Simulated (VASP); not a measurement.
# AlSi11HN16 (a cell with a defect) in VASP: notebook

Runs on AlSi11HN16 (a cell with a defect). Level: PBE. Tasks: single point.

Everything below comes from runs of VASP 6.6.1. Logs are shortened: lines on timing, memory, paths and dates and some standing lists are left out, and cuts for length are marked.

## Step 1: The cell of the first run

The cell holds a defect, 29 atoms: a = 7.663 Å, b = 7.663 Å, c = 5.852 Å, α = 90.00°, β = 90.00°, γ = 120.00°.

## Step 2: Single point, PBE

INCAR reads:

```
SYSTEM = AlSi11HN16
PREC = Accurate
ENCUT = 520
EDIFF = 1E-6
ISMEAR = -1
SIGMA = 0.01
LREAL = .False.
LASPH = .True.
NELM = 120
ALGO = Normal
ISIF = 2
LWAVE = .False.
LCHARG = .False.
GGA = PE
NBANDS = 84
GGA_COMPAT = .False.
```

KPOINTS reads:

```
Automatic mesh
0
Gamma
  1 1 1
  0 0 0
```

POSCAR reads:

```
AlSi11HN16
1.0
    7.6633883346      0.0000000000      0.0000000000
   -3.8316941673      6.6366889768      0.0000000000
    0.0000000000      0.0000000000      5.8522779955
Si N Al H
11 16 1 1
Direct
    0.2388519823      0.8262812873      0.3672649789
    0.4023634644      0.2305815990      0.1182925530
    0.8306234169      0.5961936730      0.1199729540
    0.1819342720      0.4096222104      0.3613208965
    0.5977388385      0.7680240770      0.3656096814
    0.7743177026      0.1751363890      0.1191120701
    0.2384985714      0.8264254757      0.8667053977
    0.8407573538      0.6079651240      0.6178627684
    0.1826551647      0.4089531701      0.8692287856
    0.5983164910      0.7685667554      0.8672974575
    0.7847260651      0.1716796362      0.6167041745
    0.3401642660      0.6687838951      0.3613066708
    0.6682501975      0.3324778822      0.1194174882
    0.9747277787      0.6679908578      0.3661896749
    0.3054621268      0.9701308806      0.1174458690
    0.6792621322      0.7053273330      0.1169191339
    0.3339035342      0.3073989558      0.3547667359
    0.0322136957      0.3379742199      0.1150924928
    0.7073184573      0.0314268791      0.3675288730
    0.3402676876      0.6686202533      0.8660954265
    0.6849176708      0.3388723540      0.6423445531
    0.9747023726      0.6713463456      0.8718573078
    0.2986039438      0.9584427223      0.6169959064
    0.6784637621      0.7042445258      0.6162256850
    0.3345087728      0.3062637977      0.8785900318
    0.0421114241      0.3320786496      0.6149537860
    0.7084336196      0.0316009162      0.8677416227
    0.3976708833      0.2279189053      0.6143769398
    0.6738506626      0.3341877691      0.8233905826
```

Potentials or basis: VASP PAW PBE potentials, release 64 (Si, N, Al, H).

The run is started by

```bash
> cat potpaw_PBE.64/Si/POTCAR potpaw_PBE.64/N/POTCAR potpaw_PBE.64/Al/POTCAR potpaw_PBE.64/H/POTCAR > POTCAR
> mpirun -np 1 vasp_gam > vasp.out
```

OUTCAR:

```text
SYSTEM = AlSi11HN16
   PREC = Accurate
   ENCUT = 520
   EDIFF = 1E-6
   ISMEAR = -1
   LREAL = .False.
   LASPH = .True.
   NELM = 120
   ISIF = 2
   GGA = PE

 ion  position               nearest neighbor table
   1  0.239  0.826  0.367-  23 1.71  12 1.73  15 1.75  14 1.76   7 2.92   7 2.93   5 3.00   4 3.00
                             8 3.03  28 3.05   2 3.07   3 3.08
   2  0.402  0.231  0.118-  17 1.69  25 1.70  15 1.75  13 1.78  28 2.90  28 2.95   4 3.01   9 3.02
                             1 3.07   3 3.07   7 3.07   6 3.08
   3  0.831  0.596  0.120-  14 1.73  16 1.74  22 1.74  13 1.77   8 2.92   8 2.94   6 3.03   5 3.06
                             2 3.07  10 3.07   1 3.08   7 3.09
   4  0.182  0.410  0.361-  17 1.70  12 1.73  18 1.75  26 1.75   9 2.88   9 2.97   5 2.99   1 3.00
                             2 3.01  28 3.03  11 3.05   6 3.06
   5  0.598  0.768  0.366-  12 1.72  16 1.74  24 1.75  19 1.76  10 2.92  10 2.94   4 2.99   1 3.00
                             3 3.06  11 3.06   6 3.07   8 3.07
   6  0.774  0.175  0.119-  18 1.73  19 1.74  27 1.75  13 1.76  11 2.91  11 2.94   3 3.03   4 3.06
                             5 3.07  10 3.08   2 3.08   9 3.09
   7  0.238  0.826  0.867-  23 1.70  20 1.74  15 1.75  22 1.76   1 2.92   1 2.93  10 3.00   9 3.01
                             8 3.02  28 3.06   2 3.07   3 3.09
   8  0.841  0.608  0.618-  14 1.72  22 1.73  24 1.73  21 1.80   3 2.92   3 2.94   7 3.02   1 3.03
                            10 3.06   5 3.07  28 3.18
   9  0.183  0.409  0.869-  25 1.70  20 1.74  18 1.75  26 1.76   4 2.88   4 2.97  10 2.99   7 3.01
                             2 3.02  28 3.02  11 3.04   6 3.09
  10  0.598  0.769  0.867-  20 1.73  16 1.75  27 1.75  24 1.76   5 2.92   5 2.94   9 2.99   7 3.00
                            11 3.05   8 3.06   3 3.07   6 3.08
  11  0.785  0.172  0.617-  26 1.73  19 1.73  27 1.74  21 1.80   6 2.91   6 2.94   9 3.04   4 3.05
                            10 3.05   5 3.06  28 3.20
  12  0.340  0.669  0.361-   5 1.72   1 1.73   4 1.73
  13  0.668  0.332  0.119-   6 1.76   3 1.77   2 1.78
  14  0.975  0.668  0.366-   8 1.72   3 1.73   1 1.76
  15  0.305  0.970  0.117-   1 1.75   2 1.75   7 1.75
  16  0.679  0.705  0.117-   3 1.74   5 1.74  10 1.75
  17  0.334  0.307  0.355-   2 1.69   4 1.70  28 1.79
  18  0.032  0.338  0.115-   6 1.73   4 1.75   9 1.75
  19  0.707  0.031  0.368-  11 1.73   6 1.74   5 1.76
  20  0.340  0.669  0.866-  10 1.73   7 1.74   9 1.74
  21  0.685  0.339  0.642-  29 1.06  11 1.80   8 1.80  28 1.93
  22  0.975  0.671  0.872-   8 1.73   3 1.74   7 1.76
  23  0.299  0.958  0.617-   7 1.70   1 1.71  28 1.81
  24  0.678  0.704  0.616-   8 1.73   5 1.75  10 1.76
  25  0.335  0.306  0.879-   2 1.70   9 1.70  28 1.81
  26  0.042  0.332  0.615-  11 1.73   4 1.75   9 1.76
  27  0.708  0.032  0.868-  11 1.74   6 1.75  10 1.75
  28  0.398  0.228  0.614-  17 1.79  23 1.81  25 1.81  21 1.93   2 2.90   2 2.95   9 3.02   4 3.03
                             1 3.05   7 3.06   8 3.18  11 3.20
  29  0.674  0.334  0.823-  21 1.06

  LATTYP: Found a hexagonal cell.
 ALAT       =     7.6633883346
 C/A-ratio  =     0.7636671587
[... 177 lines left out ...]
   EFERMI =   0.00;   METHOD = LEGACY
   ISMEAR =    -1;   SIGMA  =   0.01  broadening in eV -4-tet -1-fermi 0-gaus
   EFERMI_NEDOS =   21; number of points for ismear=-14 and -15
   IALGO  =     38    algorithm
   IMIX   =      4    mixing-type and parameters
     AMIX     =   0.40;   BMIX     =  1.00
     AMIX_MAG =   1.60;   BMIX_MAG =  1.00
  volume/ion in A,a.u.               =      10.26        69.26
  Fermi-wavevector in a.u.,A,eV,Ry     =   1.235698  2.335131 20.775416  1.526950
  Thomas-Fermi vector in A             =   2.370337
   LORBIT       =      0    0 simple, 1 ext, 2 COOP (PROOUT), +10 PAW based schemes
   GGA     = PE    functional components
   LHFCALC =     F    Hartree Fock is set to
   AEXX    =    0.0000 exact exchange contribution
   IVDW    =     0    specifies the selected vdW correction
   LEPSILON=     F    determine dielectric tensor
   LRPA    =     F    only Hartree local field effects (RPA)
 non-spin polarized calculation
  energy-cutoff  :      520.00
  volume of cell :      297.64
 maximum number of plane-waves:      3980
 NGX is ok and might be reduce to    60
   NGX = 29   NGY = 29   NGZ = 21

 number of electron     127.9999998 magnetization

 Free energy of the ion-electron system (eV)
  ---------------------------------------------------
  ext. energy  EPLUGINS =         0.00000000
  ---------------------------------------------------
  free energy    TOTEN  =      -226.36214779 eV

  energy without entropy =     -226.36214779  energy(sigma->0) =     -226.36214779

 E-fermi :   6.6704     XC(G=0): -10.6913

 val. band max:        6.3923186294   @ k =   0.0000   0.0000   0.0000
 cond. band min:      10.7389848741   @ k =   0.0000   0.0000   0.0000
 fundamental gap:      4.3466662448
 Fermi energy:         6.6704126616

 k-point     1 :       0.0000    0.0000    0.0000
  band No.  band energies     occupation
      1     -11.6377      2.00000
      2     -10.2112      2.00000
      3     -10.1250      2.00000
      4      -9.8702      2.00000
      5      -9.2735      2.00000
      6      -9.1633      2.00000
[... 68 lines left out ...]
     75      12.5019      0.00000
     76      13.5307      0.00000
 [bands above 76 left out]

------------------------ aborting loop because EDIFF is reached ----------------------------------------

  FORCE on cell =-STRESS in cart. coord.  units (eV):
  Direction    XX          YY          ZZ          XY          YZ          ZX
  --------------------------------------------------------------------------------------
  -------------------------------------------------------------------------------------
  Total        1.0523142      0.0902706     26.7190242     -1.5753755      0.2231755      0.2193991
  in kB        5.6644634      0.4859141    143.8248500     -8.4800305      1.2013234      1.1809951
  external PRESSURE =      49.9917425 kB  Pullay stress =       0.0000000 kB

 VOLUME and BASIS-vectors are now :
 -----------------------------------------------------------------------------
  energy-cutoff  :      520.00
  volume of cell :      297.64
      direct lattice vectors                 reciprocal lattice vectors
     7.663388335  0.000000000  0.000000000     0.130490581  0.075338772  0.000000000
    -3.831694167  6.636688977  0.000000000     0.000000000  0.150677545  0.000000000
     0.000000000  0.000000000  5.852277995     0.000000000  0.000000000  0.170873633

 POSITION                                       TOTAL-FORCE (eV/Angst)
 -----------------------------------------------------------------------------------
     -1.33564      5.48377      2.14934        -0.087400      0.294796      0.121993
      2.19995      1.53030      0.69228        -0.141164      0.156341     -0.069236
      4.08096      3.95675      0.70212         0.175767      0.142917     -0.062432
     -0.17531      2.71854      2.11455        -0.289396     -0.157382     -0.014078
      1.63787      5.09714      2.13965         0.346947     -0.210776     -0.027783
      5.26283      1.16233      0.69708         0.137670     -0.154426     -0.118808
[... 21 lines left out ...]
      2.17419      1.51263      3.59550        -0.365469      0.183673      0.038735
      3.88347      2.21790      4.81871         0.038769      0.015869     -0.656269
 -----------------------------------------------------------------------------------
    total drift:                                0.000338     -0.000919      0.000540

  FREE ENERGIE OF THE ION-ELECTRON SYSTEM (eV)
  ---------------------------------------------------
  free  energy   TOTEN  =      -226.3621477939 eV

  energy  without entropy=     -226.3621477939  energy(sigma->0) =     -226.36214779
```

OSZICAR:

```text
N       E                     dE             d eps       ncg     rms          rms(c)
DAV:   1     0.112169426591E+04    0.11217E+04   -0.70935E+04   168   0.149E+03
DAV:   2    -0.132387551099E+03   -0.12541E+04   -0.11660E+04   248   0.342E+02
DAV:   3    -0.258799652756E+03   -0.12641E+03   -0.12493E+03   200   0.116E+02
DAV:   4    -0.262150405057E+03   -0.33508E+01   -0.33420E+01   200   0.206E+01
DAV:   5    -0.262236313896E+03   -0.85909E-01   -0.85839E-01   200   0.325E+00    0.416E+01
DAV:   6    -0.226658716406E+03    0.35578E+02   -0.13535E+02   200   0.342E+01    0.181E+01
DAV:   7    -0.226441559303E+03    0.21716E+00   -0.71143E+00   200   0.859E+00    0.906E+00
DAV:   8    -0.226352669741E+03    0.88890E-01   -0.53089E-01   200   0.270E+00    0.298E+00
DAV:   9    -0.226354329059E+03   -0.16593E-02   -0.11164E-01   200   0.137E+00    0.521E-01
DAV:  10    -0.226359640987E+03   -0.53119E-02   -0.24895E-02   192   0.550E-01    0.365E-01
DAV:  11    -0.226361022968E+03   -0.13820E-02   -0.34540E-03   200   0.253E-01    0.179E-01
DAV:  12    -0.226362020690E+03   -0.99772E-03   -0.13398E-03   184   0.138E-01    0.355E-02
DAV:  13    -0.226362120394E+03   -0.99704E-04   -0.12769E-04   200   0.443E-02    0.196E-02
DAV:  14    -0.226362139826E+03   -0.19432E-04   -0.37714E-05   192   0.227E-02    0.874E-03
DAV:  15    -0.226362146798E+03   -0.69716E-05   -0.65971E-06   200   0.962E-03    0.482E-03
DAV:  16    -0.226362147852E+03   -0.10548E-05   -0.16718E-06   152   0.487E-03    0.219E-03
DAV:  17    -0.226362147794E+03    0.58586E-07   -0.56408E-07   136   0.311E-03
   1 F= -.22636215E+03 E0= -.22636215E+03  d E =-.485684E-12
```

stdout:

```text
POSCAR found type information on POSCAR SiN AlH
 POSCAR found :  4 types and      29 ions
 scaLAPACK will be used
 -----------------------------------------------------------------------------
|                                                                             |
|                                                                             |
|     You have a (more or less) 'large supercell' and for larger cells it     |
|     might be more efficient to use real-space projection operators.         |
|     Therefore, try LREAL= Auto in the INCAR file.                           |
|     Mind: For very accurate calculation, you might also keep the            |
|     reciprocal projection scheme (i.e. LREAL=.FALSE.).                      |
|                                                                             |
 -----------------------------------------------------------------------------

 LDA part: xc-table for (Slater+PW92), standard interpolation
 POSCAR, INCAR and KPOINTS ok, starting setup
 FFT: planning ... GRIDC
 FFT: planning ... GRID_SOFT
 FFT: planning ... GRID
 WAVECAR not read
 entering main loop
```

Wall time 64 s (1 thread of Intel Xeon 8481C, shared host); peak memory 0.42 GiB.

What came out:

| Property | Result |
| --- | --- |
| Free energy | -226.3621 eV |
| Pressure | 5.0 GPa |
| Largest force | 0.874 eV/Å |

Forces on the atoms (eV/Å):
```
Si  -0.087  0.295  0.122
Si  -0.141  0.156 -0.069
Si   0.176  0.143 -0.062
Si  -0.289 -0.157 -0.014
Si   0.347 -0.211 -0.028
Si   0.138 -0.154 -0.119
Si  -0.170  0.233 -0.026
Si   0.328  0.312  0.029
Si  -0.258 -0.174  0.006
Si   0.336 -0.122  0.076
Si   0.207 -0.313  0.041
N   -0.034  0.001  0.119
N   -0.081 -0.050 -0.336
N   -0.520 -0.272  0.184
N    0.050 -0.541  0.038
N   -0.397  0.320  0.076
N    0.383 -0.247  0.035
N    0.247  0.132  0.118
N   -0.029  0.762  0.117
N   -0.036 -0.005  0.081
N    0.150  0.012  0.699
N   -0.369 -0.042 -0.210
N   -0.038 -0.863 -0.134
N   -0.406  0.294 -0.042
N    0.255 -0.262 -0.071
N    0.494  0.036  0.004
N    0.072  0.518 -0.017
Al  -0.365  0.184  0.039
H    0.039  0.016 -0.656
```

Caveat: the k points lie up to 1.07 Å⁻¹ apart, too coarse for converged energies, forces and pressures.

## Step 3: Single point, PBE

INCAR reads:

```
SYSTEM = AlSi11HN16
PREC = Accurate
ENCUT = 520
EDIFF = 1E-6
ISMEAR = 0
SIGMA = 0.01
LREAL = .FALSE.
LASPH = .TRUE.
NELM = 120
ALGO = Normal
ISIF = 2
LWAVE = .FALSE.
LCHARG = .TRUE.
GGA = PE
LELF = .TRUE.
LVHAR = .TRUE.
NBANDS = 84
GGA_COMPAT = .FALSE.
```

KPOINTS reads:

```
Automatic mesh
0
Gamma
  1 1 1
  0.25 0.25 0.25
```

POSCAR: that of step 2 with these lines changed.

```diff
@@ -2,5 +2,5 @@
 1.0
-    7.6633883346      0.0000000000      0.0000000000
-   -3.8316941673      6.6366889768      0.0000000000
-    0.0000000000      0.0000000000      5.8522779955
+    7.6633883300      0.0000000000      0.0000000000
+   -3.8316941700      6.6366889800      0.0000000000
+    0.0000000000      0.0000000000      5.8522780000
 Si N Al H
```

Potentials or basis: VASP PAW PBE potentials, release 64 (Si, N, Al, H).

The run is started by

```bash
> cat potpaw_PBE.64/Si/POTCAR potpaw_PBE.64/N/POTCAR potpaw_PBE.64/Al/POTCAR potpaw_PBE.64/H/POTCAR > POTCAR
> mpirun -np 1 vasp_std > vasp.out
```

OUTCAR:

```text
SYSTEM = AlSi11HN16
   PREC = Accurate
   ENCUT = 520
   EDIFF = 1E-6
   ISMEAR = 0
   LREAL = .FALSE.
   LASPH = .TRUE.
   NELM = 120
   ISIF = 2
   GGA = PE

 ion  position               nearest neighbor table
   1  0.239  0.826  0.367-  23 1.71  12 1.73  15 1.75  14 1.76   7 2.92   7 2.93   5 3.00   4 3.00
                             8 3.03  28 3.05   2 3.07   3 3.08
   2  0.402  0.231  0.118-  17 1.69  25 1.70  15 1.75  13 1.78  28 2.90  28 2.95   4 3.01   9 3.02
                             1 3.07   3 3.07   7 3.07   6 3.08
   3  0.831  0.596  0.120-  14 1.73  16 1.74  22 1.74  13 1.77   8 2.92   8 2.94   6 3.03   5 3.06
                             2 3.07  10 3.07   1 3.08   7 3.09
   4  0.182  0.410  0.361-  17 1.70  12 1.73  18 1.75  26 1.75   9 2.88   9 2.97   5 2.99   1 3.00
                             2 3.01  28 3.03  11 3.05   6 3.06
   5  0.598  0.768  0.366-  12 1.72  16 1.74  24 1.75  19 1.76  10 2.92  10 2.94   4 2.99   1 3.00
                             3 3.06  11 3.06   6 3.07   8 3.07
   6  0.774  0.175  0.119-  18 1.73  19 1.74  27 1.75  13 1.76  11 2.91  11 2.94   3 3.03   4 3.06
                             5 3.07  10 3.08   2 3.08   9 3.09
   7  0.238  0.826  0.867-  23 1.70  20 1.74  15 1.75  22 1.76   1 2.92   1 2.93  10 3.00   9 3.01
                             8 3.02  28 3.06   2 3.07   3 3.09
   8  0.841  0.608  0.618-  14 1.72  22 1.73  24 1.73  21 1.80   3 2.92   3 2.94   7 3.02   1 3.03
[... 725 lines left out ...]
     75      12.8568      0.00000
     76      13.0832      0.00000
 [bands above 76 left out]

------------------------ aborting loop because EDIFF is reached ----------------------------------------

  FORCE on cell =-STRESS in cart. coord.  units (eV):
  Direction    XX          YY          ZZ          XY          YZ          ZX
  --------------------------------------------------------------------------------------
  -------------------------------------------------------------------------------------
  Total        9.6826022      8.7123212      8.3490039     -1.4227830      0.1667261      0.1473181
  in kB       52.1201223     46.8972322     44.9415450     -7.6586461      0.8974638      0.7929930
  external PRESSURE =      47.9862998 kB  Pullay stress =       0.0000000 kB

 VOLUME and BASIS-vectors are now :
 -----------------------------------------------------------------------------
  energy-cutoff  :      520.00
  volume of cell :      297.64
      direct lattice vectors                 reciprocal lattice vectors
     7.663388330  0.000000000  0.000000000     0.130490582  0.075338772  0.000000000
    -3.831694170  6.636688980  0.000000000     0.000000000  0.150677545  0.000000000
     0.000000000  0.000000000  5.852278000     0.000000000  0.000000000  0.170873632

 POSITION                                       TOTAL-FORCE (eV/Angst)
 -----------------------------------------------------------------------------------
     -1.33564      5.48377      2.14934        -0.072145     -0.090914      0.034581
      2.19995      1.53030      0.69228        -0.060021      0.098429     -0.018025
      4.08096      3.95675      0.70212         0.006515     -0.025630     -0.004674
     -0.17531      2.71854      2.11455        -0.001105      0.015602      0.005388
      1.63787      5.09714      2.13965         0.031190     -0.085891      0.019121
      5.26283      1.16233      0.69708         0.093962      0.098762     -0.054550
[... 21 lines left out ...]
      2.17419      1.51263      3.59550        -0.007131      0.068312     -0.003259
      3.88347      2.21790      4.81871        -0.000924     -0.002008      0.026028
 -----------------------------------------------------------------------------------
    total drift:                                0.000055     -0.001020      0.000822

  FREE ENERGIE OF THE ION-ELECTRON SYSTEM (eV)
  ---------------------------------------------------
  free  energy   TOTEN  =      -230.8859253285 eV

  energy  without entropy=     -230.8859253285  energy(sigma->0) =     -230.88592533
```

Wall time 7.1 min (1 thread of Intel Xeon (Emerald Rapids), shared host); peak memory 0.49 GiB.

What came out:

```yaml
Free_energy: -230.8859 eV
Pressure: 4.8 GPa
Largest_force: 0.158 eV/Å
Band_gap_on_the_k_mesh: 5.23 eV
```

Forces in eV/Å, atoms in the order of the input:
```
Si  -0.072 -0.091  0.035
Si  -0.060  0.098 -0.018
Si   0.007 -0.026 -0.005
Si  -0.001  0.016  0.005
Si   0.031 -0.086  0.019
Si   0.094  0.099 -0.055
Si  -0.086 -0.104  0.051
Si   0.035 -0.023 -0.020
Si  -0.016  0.015 -0.020
Si   0.040 -0.090  0.013
Si   0.083  0.091 -0.015
N   -0.025  0.000  0.080
N    0.065  0.026 -0.085
N    0.066  0.078  0.009
N    0.024 -0.085 -0.015
N   -0.024  0.010  0.022
N    0.014  0.001 -0.075
N   -0.106 -0.099  0.062
N   -0.034  0.084  0.024
N   -0.036 -0.004  0.090
N   -0.007 -0.017 -0.108
N    0.095  0.089 -0.066
N    0.023 -0.045 -0.057
N   -0.045  0.018  0.038
N    0.045 -0.031 -0.005
N   -0.076 -0.082  0.053
N   -0.024  0.092  0.019
Al  -0.007  0.068 -0.003
H   -0.001 -0.002  0.026
```
